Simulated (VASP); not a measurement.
# Lattice of ScGa3 across functionals and dispersion corrections, part 3 of 3

Which functional gives the lattice of ScGa3 as experiment finds it, and is a dearer one worth its cost? The start is a cell from a database of measured crystal structures.

VASP 6.6.1, plane waves and PAW; the level of theory is named at each step.

Still holding for the runs below: The k-mesh is coarse for a metal.

So far. Step 4 (Relaxation with r2SCAN): It ends at 17.02 Å³/atom, -0.9 % from the start, with 0.04 GPa left. The conventional cell has a = 4.083 Å. Step 5 (Relaxation with r2SCAN + rVV10): It ends at 16.80 Å³/atom, -2.1 % from the start, with 0.02 GPa left. The conventional cell has a = 4.066 Å. Against plain r2SCAN, the dispersion term moves a by -0.4 %.

## (6) Relaxation with PBEsol + D3(BJ)

This step: PBEsol with D3(BJ); plane waves and PAW (Sc_sv, Ga_d) (VASP 6.6.1).

A dispersion term adds the long-range attraction that semilocal functionals lack. D3 with Becke-Johnson damping keeps a finite attraction at short range.

Input file INCAR:

```
SYSTEM = ScGa3
PREC = Accurate
ENCUT = 520
EDIFF = 1E-06
NELM = 100
ISMEAR = -1
SIGMA = 0.05
LREAL = .FALSE.
ALGO = Normal
GGA = PS
IVDW = 12
NBANDS = 31
LASPH = .TRUE.
LORBIT = 11
LWAVE = .FALSE.
LCHARG = .FALSE.
KPAR = 4
IBRION = 2
NSW = 60
ISIF = 3
EDIFFG = -0.01
```

Input file POSCAR:

```
ScGa3
1.0
    4.0950000000      0.0000000000      0.0000000000
    0.0000000000      4.0950000000      0.0000000000
    0.0000000000      0.0000000000      4.0950000000
Sc Ga
1 3
Direct
    0.0000000000      0.0000000000      0.0000000000
    0.0000000000      0.5000000000      0.5000000000
    0.5000000000      0.0000000000      0.5000000000
    0.5000000000      0.5000000000      0.0000000000
```

Input file KPOINTS:

```
Automatic mesh
0
Gamma
6 6 6
0 0 0
```

PAW data sets: Sc_sv and Ga_d (PBE family, release 64).

Command:

```console
mpirun -np 4 vasp_std
```

Output:

```text
[... set-up lines as in an earlier step ...]
 entering main loop
       N       E                     dE             d eps       ncg     rms          rms(c)
[... 13 cycles as in an earlier step ...]
   1 F= -.20420479E+02 E0= -.20417458E+02  d E =-.204205E+02
[...]
2 F= -.20513125E+02 E0= -.20508404E+02  d E =-.926464E-01
[...]
3 F= -.20520010E+02 E0= -.20516023E+02  d E =-.995308E-01
[...]
4 F= -.20520086E+02 E0= -.20516047E+02  d E =-.996069E-01
[...]
reached required accuracy - stopping structural energy minimisation
```

Run time: 23 s. Hardware: 4 MPI ranks of Intel Xeon 6975P-C (Granite Rapids), shared host; peak memory 0.78 GiB.

Parts of OUTCAR (step 6):

```text
 Edisp (eV)   -1.65505

 Edisp (eV)   -1.65833

  Total       0.01277     0.01277     0.01277     0.00000     0.00000    -0.00000
  in kB       0.32109     0.32109     0.32109     0.00000     0.00000    -0.00000
  external pressure =        0.32 kB  Pullay stress =        0.00 kB

 POSITION                                       TOTAL-FORCE (eV/Angst)
 -----------------------------------------------------------------------------------
      0.00000      0.00000      0.00000         0.000000      0.000000      0.000000
     -0.00000      1.99693      1.99693        -0.000000     -0.000000      0.000000
      1.99693      0.00000      1.99693         0.000000     -0.000000      0.000000
      1.99693      1.99693      0.00000         0.000000      0.000000      0.000000
 -----------------------------------------------------------------------------------
    total drift:                                0.000000      0.000000     -0.000000

  FREE ENERGIE OF THE ION-ELECTRON SYSTEM (eV)
  ---------------------------------------------------
  free  energy   TOTEN  =       -20.5200858929 eV

  energy  without entropy=      -20.5120084886  energy(sigma->0) =      -20.51604719

[... 2 parts as in an earlier step ...]

[... 2 further parts left out ...]
[key lines of the parts left out:]
E-fermi :   7.0505
```

Dispersion corrections of this kind ignore metallic screening and tend to overbind metals.

It ends at 15.93 Å³/atom, -7.2 % from the start, with 0.03 GPa left. The conventional cell has a = 3.994 Å. Against plain PBEsol, the dispersion term moves a by -1.5 %.

## (7) Relaxation with rev-vdW-DF2

This step: rev-vdW-DF2; plane waves and PAW (Sc_sv, Ga_d) (VASP 6.6.1).

rev-vdW-DF2 revises the exchange of vdW-DF2 for solids.

INCAR: that of step 6 with these lines changed.

```diff
@@ -9,6 +9,10 @@
 ALGO = Normal
-GGA = PS
-IVDW = 12
+GGA = MK
+AGGAC = 0
+LUSE_VDW = .TRUE.
+PARAM1 = 0.1234
+PARAM2 = 0.711357
+ZAB_VDW = -1.8867
+LASPH = .TRUE.
 NBANDS = 31
-LASPH = .TRUE.
 LORBIT = 11
```

POSCAR is that of step 6.

KPOINTS is that of step 6.

Command:

```console
mpirun -np 4 vasp_std
```

Output:

```text
[banner, memory and clock lines left out]
running    4 mpi-ranks, on    1 nodes
[...]
[... a notice as in an earlier step ...]

 [... a notice as in an earlier step ...]

 LDA part: xc-table for (Slater+PW92), standard interpolation
 POSCAR, INCAR and KPOINTS ok, starting setup
[...]
entering main loop
       N       E                     dE             d eps       ncg     rms          rms(c)
DAV:   1     0.437024684316E+03    0.43702E+03   -0.23560E+04  1240   0.286E+03
DAV:   2     0.412953784575E+02   -0.39573E+03   -0.38759E+03  1240   0.637E+02
DAV:   3    -0.520003046350E+01   -0.46495E+02   -0.45589E+02  1473   0.184E+02
DAV:   4    -0.674121909345E+01   -0.15412E+01   -0.15174E+01  1574   0.348E+01
[...]
DAV:  11    -0.568819932568E+01    0.10059E-04   -0.18253E-04  1701   0.151E-01    0.671E-03
DAV:  12    -0.568820072728E+01   -0.14016E-05   -0.13438E-05  1655   0.376E-02    0.291E-03
DAV:  13    -0.568820049461E+01    0.23266E-06   -0.84100E-07   848   0.760E-03
   1 F= -.56882005E+01 E0= -.56852881E+01  d E =-.568820E+01
[...]
N       E                     dE             d eps       ncg     rms          rms(c)
DAV:   1    -0.569078315577E+01   -0.25824E-02   -0.42892E-02  1275   0.265E+00    0.318E-01
DAV:   2    -0.568877363428E+01    0.20095E-02   -0.47701E-03  1289   0.914E-01    0.127E-01
DAV:   3    -0.568835613571E+01    0.41750E-03   -0.64154E-04  1506   0.309E-01    0.379E-02
DAV:   4    -0.568829848379E+01    0.57652E-04   -0.10842E-04  1689   0.105E-01    0.678E-03
DAV:   5    -0.568829629497E+01    0.21888E-05   -0.70904E-06  1435   0.248E-02    0.405E-03
DAV:   6    -0.568829632292E+01   -0.27945E-07   -0.47261E-06  1356   0.140E-02
   2 F= -.56882963E+01 E0= -.56854045E+01  d E =-.958283E-04
 trial-energy change:   -0.000096  1 .order   -0.000082   -0.000132   -0.000033
 step:   1.1683(harm=  1.3316)  dis= 0.00000  next Energy=    -5.688299 (dE=-0.986E-04)
 reached required accuracy - stopping structural energy minimisation
```

It took 45 s on 4 MPI ranks; peak memory 1.5 GiB; 2.9 min of CPU time.

From OUTCAR (step 7):

```text
  Total       -0.0150159     -0.0150159     -0.0150159     -0.0000000      0.0000000     -0.0000000
  in kB       -0.3511135     -0.3511135     -0.3511135     -0.0000000      0.0000000     -0.0000000
  external PRESSURE =      -0.3511135 kB  Pullay stress =       0.0000000 kB

 POSITION                                       TOTAL-FORCE (eV/Angst)
 -----------------------------------------------------------------------------------
      0.00000      0.00000      0.00000        -0.000000      0.000000      0.000000
      0.00000      2.04601      2.04601         0.000000     -0.000000      0.000000
      2.04601      0.00000      2.04601        -0.000000      0.000000      0.000000
      2.04601      2.04601      0.00000        -0.000000     -0.000000      0.000000
 -----------------------------------------------------------------------------------
    total drift:                                0.000000      0.000000     -0.000000

  FREE ENERGIE OF THE ION-ELECTRON SYSTEM (eV)
  ---------------------------------------------------
  free  energy   TOTEN  =        -5.6882963229 eV

  energy  without entropy=       -5.6825126303  energy(sigma->0) =       -5.68540448

[... 2 parts as in an earlier step ...]

[... 2 further parts left out ...]
[key lines of the parts left out:]
E-fermi :   6.3479
```

It ends at 17.13 Å³/atom, -0.2 % from the start, with -0.04 GPa left. The conventional cell has a = 4.092 Å.

## (8) Relaxation with optB86b-vdW

This step: optB86b-vdW; plane waves and PAW (Sc_sv, Ga_d) (VASP 6.6.1).

optB86b-vdW pairs nonlocal correlation with a less repulsive exchange of B86b form.

INCAR: that of step 7 with these lines changed.

```diff
@@ -13,4 +13,3 @@
 PARAM1 = 0.1234
-PARAM2 = 0.711357
-ZAB_VDW = -1.8867
+PARAM2 = 1
 LASPH = .TRUE.
```

POSCAR is that of step 7.

KPOINTS is that of step 7.

Command:

```console
mpirun -np 4 vasp_std
```

Output:

```text
[... set-up lines as in an earlier step ...]
 entering main loop
       N       E                     dE             d eps       ncg     rms          rms(c)
DAV:   1     0.437917710186E+03    0.43792E+03   -0.23556E+04  1240   0.286E+03
DAV:   2     0.423701668199E+02   -0.39555E+03   -0.38740E+03  1240   0.637E+02
DAV:   3    -0.407151878967E+01   -0.46442E+02   -0.45539E+02  1473   0.184E+02
DAV:   4    -0.560919425830E+01   -0.15377E+01   -0.15134E+01  1567   0.348E+01
[...]
DAV:  11    -0.454927789282E+01    0.94944E-05   -0.18162E-04  1731   0.152E-01    0.664E-03
DAV:  12    -0.454927943855E+01   -0.15457E-05   -0.13896E-05  1664   0.383E-02    0.303E-03
DAV:  13    -0.454927916413E+01    0.27442E-06   -0.83297E-07   834   0.754E-03
   1 F= -.45492792E+01 E0= -.45463773E+01  d E =-.454928E+01
[...]
N       E                     dE             d eps       ncg     rms          rms(c)
DAV:   1    -0.459899466055E+01   -0.49715E-01   -0.83011E-01  1254   0.116E+01    0.141E+00
[...]
DAV:   5    -0.455045720787E+01    0.90593E-04   -0.25401E-04  1672   0.145E-01    0.162E-02
DAV:   6    -0.455045835637E+01   -0.11485E-05   -0.11762E-04  1731   0.624E-02    0.127E-02
DAV:   7    -0.455045140499E+01    0.69514E-05   -0.31445E-05  1638   0.451E-02    0.161E-03
DAV:   8    -0.455045141614E+01   -0.11156E-07   -0.86777E-07   934   0.850E-03
   2 F= -.45504514E+01 E0= -.45475917E+01  d E =-.117225E-02
 trial-energy change:   -0.001172  1 .order   -0.001004   -0.002563    0.000554
 step:   0.8609(harm=  0.8222)  dis= 0.00000  next Energy=    -4.550490 (dE=-0.121E-02)
[...]
N       E                     dE             d eps       ncg     rms          rms(c)
DAV:   1    -0.455141882942E+01   -0.96742E-03   -0.16164E-02  1254   0.164E+00    0.195E-01
DAV:   2    -0.455066229352E+01    0.75654E-03   -0.17755E-03  1268   0.559E-01    0.783E-02
DAV:   3    -0.455050298939E+01    0.15930E-03   -0.24491E-04  1499   0.192E-01    0.231E-02
DAV:   4    -0.455047944848E+01    0.23541E-04   -0.39644E-05  1651   0.635E-02    0.389E-03
DAV:   5    -0.455047884373E+01    0.60476E-06   -0.22121E-06  1098   0.146E-02
   3 F= -.45504788E+01 E0= -.45476182E+01  d E =-.119968E-02
[...]
reached required accuracy - stopping structural energy minimisation
```

The job ended after 60 s (4 MPI ranks; peak memory 1.4 GiB; 3.9 min of CPU time).

Parts of OUTCAR (step 8):

```text
  Total       -0.0138841     -0.0138841     -0.0138841      0.0000000      0.0000000     -0.0000000
  in kB       -0.3266414     -0.3266414     -0.3266414      0.0000000      0.0000000     -0.0000000
  external PRESSURE =      -0.3266414 kB  Pullay stress =       0.0000000 kB

 POSITION                                       TOTAL-FORCE (eV/Angst)
 -----------------------------------------------------------------------------------
      0.00000      0.00000      0.00000         0.000000      0.000000      0.000000
     -0.00000      2.04184      2.04184        -0.000000     -0.000000      0.000000
      2.04184     -0.00000      2.04184         0.000000     -0.000000      0.000000
      2.04184      2.04184      0.00000         0.000000      0.000000      0.000000
 -----------------------------------------------------------------------------------
    total drift:                                0.000000      0.000000     -0.000000

  FREE ENERGIE OF THE ION-ELECTRON SYSTEM (eV)
  ---------------------------------------------------
  free  energy   TOTEN  =        -4.5504788437 eV

  energy  without entropy=       -4.5447576537  energy(sigma->0) =       -4.54761825

[... 2 parts as in an earlier step ...]

[... 2 further parts left out ...]
[key lines of the parts left out:]
E-fermi :   6.4128
```

It ends at 17.03 Å³/atom, -0.8 % from the start, with -0.03 GPa left. The conventional cell has a = 4.084 Å.

## (9) The cells as a table

This step: relaxed cells at several levels; plane waves and PAW (VASP 6.6.1).

This step runs nothing: it gathers the runs above.

Lengths are those of the conventional cell; cost is the wall time of each run, as given at its step, times its ranks, without the set-up around it. Results by level, by row:

| level | volume (Å³/atom) | change from the start (%) | a (Å) | cost (core minutes) |
| --- | --- | --- | --- | --- |
| LDA | 16.04 | -6.6 | 4.003 | 0.96 |
| PBEsol | 16.66 | -2.9 | 4.054 | 1.13 |
| r2SCAN | 17.02 | -0.9 | 4.083 | 3.8 |
| r2SCAN + rVV10 | 16.8 | -2.1 | 4.066 | 7.6 |
| PBEsol + D3(BJ) | 15.93 | -7.2 | 3.994 | 1.53 |
| rev-vdW-DF2 | 17.13 | -0.2 | 4.092 | 3 |
| optB86b-vdW | 17.03 | -0.8 | 4.084 | 4 |

## (10) What came out

```yaml
volume_lda: 16.04 Å³/atom
volume_pbesol: 16.66 Å³/atom
volume_r2scan: 17.02 Å³/atom
volume_r2scan_rvv10: 16.80 Å³/atom
volume_pbesol_d3_bj: 15.93 Å³/atom
volume_rev_vdw_df2: 17.13 Å³/atom
volume_optb86b_vdw: 17.03 Å³/atom
```

In words: For ScGa3 the levels give volumes between 15.93 Å³/atom (PBEsol + D3(BJ)) and 17.13 Å³/atom (rev-vdW-DF2), a spread of 7.6 %, while the cost of the finished runs spans a factor of 7.9. Within 1 % of experiment on every length: PBEsol, r2SCAN, r2SCAN + rVV10, rev-vdW-DF2 and optB86b-vdW. The nearest, rev-vdW-DF2, took 2.6 times the core time of PBEsol and lowers the largest miss from 0.92 to 0.00 %. Thermal and zero-point expansion, often some tenths of a per cent in length, bear on this order: with the measured lengths lowered by an assumed 0.4 % the nearest becomes r2SCAN. The costs hold the number of ionic steps as well as the price of the functional. Adding rVV10 to r2SCAN changes the volume by -1.3 % (a by -0.4 %). Adding D3(BJ) to PBEsol changes the volume by -4.4 % (a by -1.5 %). Pairwise corrections of the D and TS kind ignore the screening in a metal, so they may overbind here. Within 0.02 Å all end in space group Pm-3m; the runs can't lower the symmetry of the start. The k-sampling is coarse for a metal, so the Fermi level, pressures and the shape of the cell carry errors. Each is a single relaxation on the plane waves of the start cell, so larger changes of volume carry a basis-set error that was not tested here.

Computed beside measured:

| quantity | measured | LDA | PBEsol | r2SCAN | r2SCAN + rVV10 | PBEsol + D3(BJ) | rev-vdW-DF2 | optB86b-vdW |
| --- | --- | --- | --- | --- | --- | --- | --- | --- |
| lattice constant a (Å) | 4.0919 | 4.003 (-2.2 %) | 4.054 (-0.9 %) | 4.083 (-0.2 %) | 4.066 (-0.6 %) | 3.994 (-2.4 %) | 4.092 (+0.0 %) | 4.084 (-0.2 %) |

Measured values from arxiv:1205.6836 (2012).

**Verdict.** For the lattice constant a, of the levels listed nearest comes rev-vdW-DF2 (+0.0 %, good agreement) and farthest PBEsol + D3(BJ) (-2.4 %, a clear miss). The grades are ours: good and fair within 0.7 and 1.5 % for the lattice constant a. For lattice constants the calculation has a static lattice, without zero-point motion or thermal expansion.

[Lines on the potential files, build, host, timing and source positions are cut from VASP's logs without a mark.]

[Logs are printed without paths, hosts, clocks, repeated set-up lines and the standing remarks that a program may print on its own settings, such as how far it seeks lower states.]

[Hosts, paths, dates, database ids (printed as entryN), source tags and the programs' standing remarks are cut or masked in the printed files.]

[A measured line is paired with the nearest computed mode of its activity, which favours agreement.]

[In band tables of VASP the shares of atoms and orbitals are scaled to a sum of 1 inside the atoms' spheres.]
